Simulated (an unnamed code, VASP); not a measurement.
# Cross-check of Ca12F23 (V_F) between VASP and the unnamed code, part 2 of 2

Wanted: the spread between two codes on one cell, functional and k mesh. The cell is taken from a series of runs on this material, whose earlier steps may have relaxed, scaled, displaced or heated it; both programs get it as it stands.

VASP 6.6.1 and the unnamed code.

So far. Step 2 (VASP: single point, HSE06): The cell is charged against a uniform background. The k-mesh is coarse for exact exchange; levels may shift by about 0.1 eV on a finer one.

### 3. The unnamed code: single point, HSE06

Level of this step: the unnamed code beside VASP: Kohn-Sham DFT, plane waves, HSE06 (unnamed code).

The unnamed code runs on its PAW soft_1 files.

The same cell, functional and mesh now go to the unnamed code.

The input, input.yaml:

```yaml
crystal:
  checkpoint: "../qp1.relax.run"
  host: checkpoint
total_charge: 1
basis:
  ecutwfc: 420
  xc_grid: 2
hamiltonian:
  xc: hse06
  pseudopotentials: { kind: paw, paw: { folder: soft_1 } }
kpoints:
  mp_grid: { grid: [1, 1, 1], shift: [0.25, 0.25, 0.25] }
scf:
  occupations: { method: fixed }
  max_iter: 60
output:
  forces: true
  charged_corrections:
    epsilon: 2.29
    static_epsilon: 9.61
    defect_position: [0.375, 0.375, 0.583333]
  eigenvalues: true
checkpoint:
  read: "../qp1.relax.run"
  write: "../qp1.hybq.run"
  compress: false
  write_wavefunctions: false
  write_every: 100000
```

The run is started by

```
> dft run input.yaml --threads 8 --pin off --max-ram 18841MiB --backend cpu --events-out ev --progress --plain --runs-dir out
```

Numbers of over 12 decimals in the logs are rounded to 6 here.

Log:

```text
Warning: kpoints.mp_grid.shift: disabling space-group detection — at a shift other than 0 and half a step a hybrid functional's run that is held to the crystal's symmetry can end above its lowest state, and by default nothing tells of it, so the full k-mesh is solved, and no spatial operation symmetrises the density, except that the density of a phonon batch's undisplaced supercell is averaged over the supercell's ow [...]
Warning: checkpoint.read: hamiltonian.xc differs: saved pbesol, current hse06; the SCF iterates under this deck's functional from the saved state
crystal.checkpoint: the structure is that of <dir>, a `relax` run, at its step 4: its result, under pbesol at a charge of 1 e; 35 atoms read, 0 with a starting moment; this deck's functional is hse06; crystal.structure_sha256 for this input is
exact exchange: scf.exx.singularity resolves to wigner_seitz, which cuts the screened interaction at the faces of the exchange supercell's Wigner-Seitz cell, so that each pair interacts once, at the shortest of its separations (the periodic images that this leaves out come, for a point-like exchange hole, to about 0.074 eV on a filled level). The cut falls within the interaction's reach, and what an exchange supercel [...]
Engine: dft, aarch64-unknown-linux-gnu
Pseudopotentials: kind: paw
Pseudopotential: Ca, paw, valence charge 10, recommended cutoff 420 eV (normal), soft_1/Ca.paw
Pseudopotential: F, paw, valence charge 7, recommended cutoff 420 eV (normal), soft_1/F.paw
Functional definition: HSE06
  parameter a = 0.25
  parameter omega = 0.11/bohr
  exchange = pbe_x - a*pbe_x_sr(omega) + a*exact_x_sr(omega)
  correlation = pbe_c
davidson cushion auto → on  (no smearing: the cushion is to keep the highest requested band from converging to the state above it; pin scf.eigensolver.cushion to override)
Crystal: 35 atoms, lattice volume = 477.740 Å³
Basis set: ecut = 420 eV, 9269 PW (Γ), exchange–correlation on 108×108×160 points (8 copies of the dense FFT grid, shifted against one another)
Bands: 175, of which v1, the nominal top of the filled ones, is band 140 counted from 1 (139 counted from 0)
Symmetry: 1 space group operations
k-points: 1
Non-local potential: Ca, projectors of the file, l = 0: 3, l = 1: 2, l = 2: 2
Non-local potential: F, projectors of the file, l = 0: 2, l = 1: 2, l = 2: 1
PAW form: soft (Blöchl's): semilocal exchange-correlation on the pseudo side does not see the compensation charge
PAW frozen core: Ca, regenerated for the run's functional, and the local potential with it (the file was generated under x = pbe(κ = 0.804, μ = 0.219515), c = pbe(β = 0.066725))
PAW frozen core: F, regenerated for the run's functional, and the local potential with it (the file was generated under x = pbe(κ = 0.804, μ = 0.219515), c = pbe(β = 0.066725))
PAW one-centre angular grid: Ca, 110 points (default); XC on 64 Gauss nodes
PAW one-centre angular grid: F, 110 points (default); XC on 64 Gauss nodes
Initial density: read from a saved state, or passed on in memory by an earlier SCF of this step, an earlier step, the calling program or the single point that the run made first
Initial wavefunctions: pseudopotential atomic-orbital guess
Functional: x = pbe(κ = 0.804, μ = 0.219515), c = pbe(β = 0.066725), warm-up for x = pbe(κ = 0.804, μ = 0.219515) + 0.25 (exact − pbe) at short range (hse, ω = 0.207870 Å⁻¹), c = pbe(β = 0.066725); HSE06 as pw.x's `hse` composes it (authors' and Libxc's form: `xc: wpbeh`)
iter 1 solved again at ethr=2.33e-4 eV; its pass at ethr=1.00e-1 eV (dr2=6.52e-1 eV) is discarded
[...]
SCF 1 stopped early in 3 iterations: F = -40474.933321 eV  dr2 = 1.43e-3
  greatest PAW one-centre occupation: 0.995 electrons in one spin orbital (limit 2), on the Ca atom at site 32 (counted from 0), in its partial waves of l = 0
Initial density: handed on by an earlier stage of this run
Initial wavefunctions: those handed on with the density
Functional: x = pbe(κ = 0.804, μ = 0.219515) + 0.25 (exact − pbe) at short range (hse, ω = 0.207870 Å⁻¹), c = pbe(β = 0.066725); HSE06 as pw.x's `hse` composes it (authors' and Libxc's form: `xc: wpbeh`)
Exchange kernel: α = 0.2500, screened, ω = 0.2079 Å⁻¹, Wigner–Seitz truncation, v(0) = 761.3722 eV·Å³, q-mesh 1×1×1, nearest image of the exchange supercell L = 7.67 Å, pair-density grid 30×30×45, without the augmentation charges, whose exchange is taken in its separable form (sized by the pseudopotential files, 45×45×64 at the most)
Frozen-core exchange: fock
SCF iter   1: F=—  HF=-40481.910156 eV  |F-HF|=—  |Δ(HF+E_count)|=         —  Δρ=9.55e-3  dr2=5.43e-1  ethr=5.11e-6  ⟨swp⟩=8.0  Hψ=953  notcnv=0
preconditioner: auto → none  [insulator: Δε(μ)=9.537 eV  Ē_g=21.431 eV  n_scr=108 (ndim 8)  ℏωp=27.2 eV  f_vac=0.128]
SCF iter   2: F=—  HF=-40481.736529 eV  |F-HF|=—  |Δ(HF+E_count)|=   1.74e-1  Δρ=3.25e-3  dr2=3.73e-2  ethr=5.11e-6  ⟨swp⟩=5.0  Hψ=702  notcnv=0
SCF iter   3: F=—  HF=-40481.832179 eV  |F-HF|=—  |Δ(HF+E_count)|=   9.57e-2  Δρ=8.99e-4  dr2=4.86e-3  ethr=5.11e-6  ⟨swp⟩=5.0  Hψ=561  notcnv=0
SCF iter   4: F=—  HF=-40481.830508 eV  |F-HF|=—  |Δ(HF+E_count)|=   1.67e-3  Δρ=1.59e-4  dr2=1.28e-4  ethr=1.64e-6  ⟨swp⟩=4.0  Hψ=512  notcnv=0
SCF iter   5: F=-40481.831655 eV  HF=-40481.831674 eV  |F-HF|=1.92e-5  |Δ(HF+E_count)|=   1.17e-3  Δρ=1.02e-4  dr2=2.58e-5  ethr=2.48e-8  ⟨swp⟩=6.0  Hψ=690  notcnv=0
SCF 2 stopped early in 5 iterations: F = -40481.831655 eV  dr2 = 2.58e-5
  Residual-converged pass: ⟨swp⟩=3.0  Hψ=456  notcnv=0  max |occ|·‖R‖ = 5.0e-6 eV (tolerance 6.7e-6 eV)  dr2=2.58e-5  dr2_onsite=2.63e-6  max |Δocc| = 0.0e0
  greatest PAW one-centre occupation: 0.996 electrons in one spin orbital (limit 2), on the Ca atom at site 32 (counted from 0), in its partial waves of l = 0
hybrid outer 1: dexx = +1.220e-1 eV, tail = 1.94e-4 eV
Exchange kernel: α = 0.2500, screened, ω = 0.2079 Å⁻¹, Wigner–Seitz truncation, v(0) = 761.3722 eV·Å³, q-mesh 1×1×1, nearest image of the exchange supercell L = 7.67 Å, pair-density grid 30×30×45, without the augmentation charges, whose exchange is taken in its separable form (sized by the pseudopotential files, 45×45×64 at the most)
Frozen-core exchange: fock
SCF iter   1: F=—  HF=-40481.831948 eV  |F-HF|=—  |Δ(HF+E_count)|=         —  Δρ=6.43e-5  dr2=1.21e-5  ethr=3.46e-7  ⟨swp⟩=6.0  Hψ=471  notcnv=0
preconditioner: auto → none  [insulator: Δε(μ)=9.325 eV  Ē_g=21.260 eV  n_scr=108 (ndim 8)  ℏωp=27.2 eV  f_vac=0.138]
SCF iter   2: F=—  HF=-40481.831945 eV  |F-HF|=—  |Δ(HF+E_count)|=   2.13e-6  Δρ=2.55e-5  dr2=1.26e-6  ethr=3.78e-9  ⟨swp⟩=5.0  Hψ=530  notcnv=0
SCF iter   3: F=—  HF=-40481.831947 eV  |F-HF|=—  |Δ(HF+E_count)|=   1.32e-6  Δρ=9.04e-6  dr2=1.89e-7  ethr=3.91e-10  ⟨swp⟩=8.0  Hψ=597  notcnv=0
SCF iter   4: F=-40481.831947 eV  HF=-40481.831947 eV  |F-HF|=1.54e-8  |Δ(HF+E_count)|=   1.46e-8  Δρ=3.63e-6  dr2=2.83e-8  ethr=6.02e-11  ⟨swp⟩=4.0  Hψ=488  notcnv=0
SCF 3 converged in 4 iterations: F = -40481.831947 eV  dr2 = 2.83e-8
  Residual-converged pass: ⟨swp⟩=3.0  Hψ=411  notcnv=0  max |occ|·‖R‖ = 1.5e-6 eV (tolerance 1.9e-6 eV)  dr2=2.86e-8  dr2_onsite=2.79e-9  max |Δocc| = 0.0e0
hybrid outer 2: dexx = +1.716e-6 eV, tail = 9.69e-8 eV, Δε = 1.81e-3 eV (about 5.16e-5 eV left of the loop's levels), ΔF = 3.06e-3 eV/Å (tail 2.88e-4)
hybrid SCF converged: 2 outer / 9 inner (+3 warm-up), last move |dexx| = 1.72e-6 eV, tail = 9.69e-8 eV
Stability not checked: this state was not tested for a lower state beside it, because the functional holds exact exchange (a hybrid, or Hartree-Fock), whose exchange loop this test does not read (fock_operator; see scf.lower_state_search)
Free energy (F): -40481.831947 eV
Frozen-core exchange: fock
Harris-Foulkes:  -40481.831947 eV  (|F-HF|=1.54e-8)
Internal energy: -40481.831947 eV  (E = F + TS)
E sigma→0 (E₀):  -40481.831947 eV
Fermi energy:    1.642815 eV
--- Per-component energies (eV) ---
  E_band       = -2805.955695
  E_kinetic    = 7662.709859
  E_local      = -21373.120126  (includes V_loc(G=0)·N_el)
  E_nonlocal   = 3047.837080
  E_hartree    = 7632.685475
  E_xc         = -2660.145917
  E_vxc        = -3334.345651  (∫ρ·V_xc dr)
  E_exx        = -961.508724  (= α·E_x^exact, valence–valence)
  E_paw        = -14821.689184  (= ΣΔE_a)
  E_vpaw       = -2151.410444  (= ΣTr[D̂ρ^β])
  E_aug_tail   = 0.015895  (compensation charges beyond the density's cutoff)
  E_ewald      = -19006.095050
  E_core_change = -2.521253  (= ΣΔE_core)
  E_smearing   = -0.000000  (= −TS)
  E_closure    = -0.000001  (closes the sum)
  E_deformation_potential = 15.239084  (in the stress; not in F)
  Σ components = -40481.831947   (vs F -40481.831947, Δ=0.00e0)
--- Forces (eV/Å), atoms counted from 1 ---
  atom   1  Ca    -0.00660398    -0.00599250    -0.00763310
  atom   2  F      0.00070041     0.00087560     0.00437514
  atom   3  F      0.00081036     0.00067957    -0.00242603
  atom   4  Ca     0.00423765     0.00206982    -0.02154880
  atom   5  F     -0.00338436    -0.00366006     0.00377035
  atom   6  Ca     0.00517618     0.00202354    -0.00677959
  atom   7  F      0.00039287    -0.00017161    -0.00853600
  atom   8  F      0.00023506    -0.00066610     0.01715249
  atom   9  Ca    -0.00121188    -0.01988811     0.01787581
  atom  10  F     -0.00461729     0.00119754    -0.00161945
  atom  11  F     -0.00117153    -0.00166820     0.00305569
  atom  12  Ca     0.02008469     0.00395422    -0.00424144
  atom  13  F     -0.00163192     0.00358023    -0.00044899
  atom  14  F      0.00497120     0.01195959     0.00012643
  atom  15  Ca    -0.02591131     0.02148144     0.02556671
  atom  16  F      0.00795594    -0.00974801    -0.00515596
  atom  17  F     -0.01062782    -0.00003935    -0.00129836
  atom  18  Ca    -0.01961578    -0.00061812     0.01766143
  atom  19  F      0.00127972    -0.00344320    -0.00182457
  atom  20  F     -0.00161457    -0.00260798     0.00311062
  atom  21  Ca     0.00629586     0.02171120    -0.00332271
  atom  22  F      0.00364781     0.00083259    -0.00050611
  atom  23  F      0.01103061     0.00387017     0.00012939
  atom  24  Ca     0.02209555    -0.02510119     0.02453034
[...]
atom  28  F     -0.00017603     0.00104957     0.00087540
  atom  29  F     -0.00899076    -0.00901048     0.01717192
  atom  30  Ca     0.02545786     0.02611354    -0.02700425
  atom  31  F     -0.00557066    -0.00353720    -0.00613806
  atom  32  F      0.00262361     0.00166732    -0.01295714
  atom  33  Ca    -0.02954876    -0.02870059    -0.01700321
  atom  34  F      0.00621742     0.00716719    -0.00372496
  atom  35  F      0.01249302     0.01235691    -0.00706691
  max |Σ_I F_I| component: 1.99e-4 eV/Å
--- Charged-cell corrections in eV (Makov–Payne, q = +1.000 e, ε = 2.290 of the electrons, 9.610 with the ions) ---
  F (periodic)     = -40481.831947  (uncorrected; the corrections below are reported, never added to it)
  E_corr1          = +1.120959  (monopole, q²α_M/2εL)
  F Makov-Payne    = n/a  (the rows are of the electrons' constant alone; dft place-levels tells what screens the charge)
  no potential alignment in this run, which stands beside a crystal: run the host's input off dft write-host-input, and read the two finished runs by dft place-levels (neither reads a slab, a wire or a sheet, whose cell leaves a vacuum)
--- Band table (eV) ---
  k-point 0: bands = [... 136 lower, 1.5962, 1.6207, 1.6304, 1.6428, 10.9672, 12.2497, 12.4338, 12.5144, ... 31 higher]
```

The job ended after 35 s (8 threads of Arm Neoverse V1, shared host; peak memory 1.1 GiB).

In the SCF lines HF is the Harris–Foulkes energy and dr2 the Hartree energy of the density residual, in eV; the loop may stop once dr2 is under the threshold and the program's other checks hold. Hψ counts applications of the Hamiltonian.

### 4. Side by side

Known differences besides the potentials themselves: exact exchange at q = 0 is treated differently, which shows on coarse meshes; VASP keeps PBE cores, the unnamed code makes them for the functional; fixed occupations in the unnamed code, narrow Gaussian smearing in VASP; the cutoff is 420 eV in the unnamed code and 520 eV in VASP (PREC = Accurate, projectors in real space); VASP takes a coarser grid for exact exchange (PRECFOCK = Fast); VASP's log warns that its k mesh lacks the lattice's symmetry, so the two programs may sample other points. Total energies have different zeros and are not compared.

The two programs side by side:

| quantity | unnamed code | VASP | difference |
| --- | --- | --- | --- |
| gap on the k mesh (eV) | 9.324 | 9.308 | +0.016 |

The largest component of a force difference here is 23 meV/Å. A gap on the mesh is an upper bound, since the band edges may lie between its points. The cell carries a charge of +1 e against a uniform background, so its pressure also hangs on how the neutralising background is counted, and in a defect's cell a gap may be the spacing between its levels.

### 5. What came out

| Item | Value |
| --- | --- |
| difference in gap on the k mesh (single point, HSE06) | 0.016 eV |
| r.m.s. force difference (single point, HSE06) | 8.6 meV/Å |

What this shows: The r.m.s. force difference is 8.6 meV/Å (single point, HSE06), within the 12 meV/Å picked in this series as the mark of a large difference. Such differences can come from data sets, numerical settings and the points named under the comparisons, not from the functional's error against experiment.

[Lines on the potential files, build, host, timing and source positions are cut from VASP's logs without a mark.]

[Logs are printed without paths, hosts, clocks, repeated set-up lines and the standing remarks that a program may print on its own settings, such as how far it seeks lower states.]

[Hosts, paths, dates, database ids (printed as entryN), source tags and the programs' standing remarks are cut or masked in the printed files.]

[VASP runs that did not converge can be left out without a line of their own.]
